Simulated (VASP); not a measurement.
**NaAlO3: equation of state with PBEsol**

The system is NaAlO3.

```xyz
5
Lattice="3.7544 0.0000 0.0000 0.0000 3.7544 0.0000 0.0000 0.0000 3.7544" Properties=species:S:1:pos:R:3 pbc="T T T"
Al    1.8772    1.8772    1.8772
Na    0.0000    0.0000    0.0000
O     0.0000    1.8772    1.8772
O     1.8772    0.0000    1.8772
O     1.8772    1.8772    0.0000
```

The cell comes from a database or a generator and needn't be the stable form of this composition.

```json
{"Program": "VASP 6.6.1", "Task": "equation of state", "Functional": "PBEsol", "Potentials or basis": "VASP PAW PBE potentials, release 64 (Al, Na_pv, O)", "Cutoff": "520 eV", "k mesh": "7 × 7 × 7", "Occupations": "fermi-dirac, width 0.05 eV", "Spin": "no spin polarisation"}
```

| Quantity | Value |
| --- | --- |
| Equilibrium volume | 10.17 Å³/atom |
| Bulk modulus | 140 GPa |
| Pressure derivative of the bulk modulus | 4.2 |

Energy against volume, from the lowest point:
```
volume (Å³/atom)  energy (meV/atom)
           9.949               2.26
          10.161               0.00
          10.372               1.61
          10.584               6.71
          10.796              14.93
          11.007              25.94
          11.219              39.49
```


Caveat: the PAW data sets were made with another functional, which shifts forces and pressure a little.

Time and hardware: the PBEsol equation of state behind this (5 atoms in its input) took 1.9 min (wall time) on 2 MPI ranks of AMD EPYC 7R43 (Zen 3). The command was `mpirun -np 2 vasp_std > vasp.out`. The host was shared with other jobs.
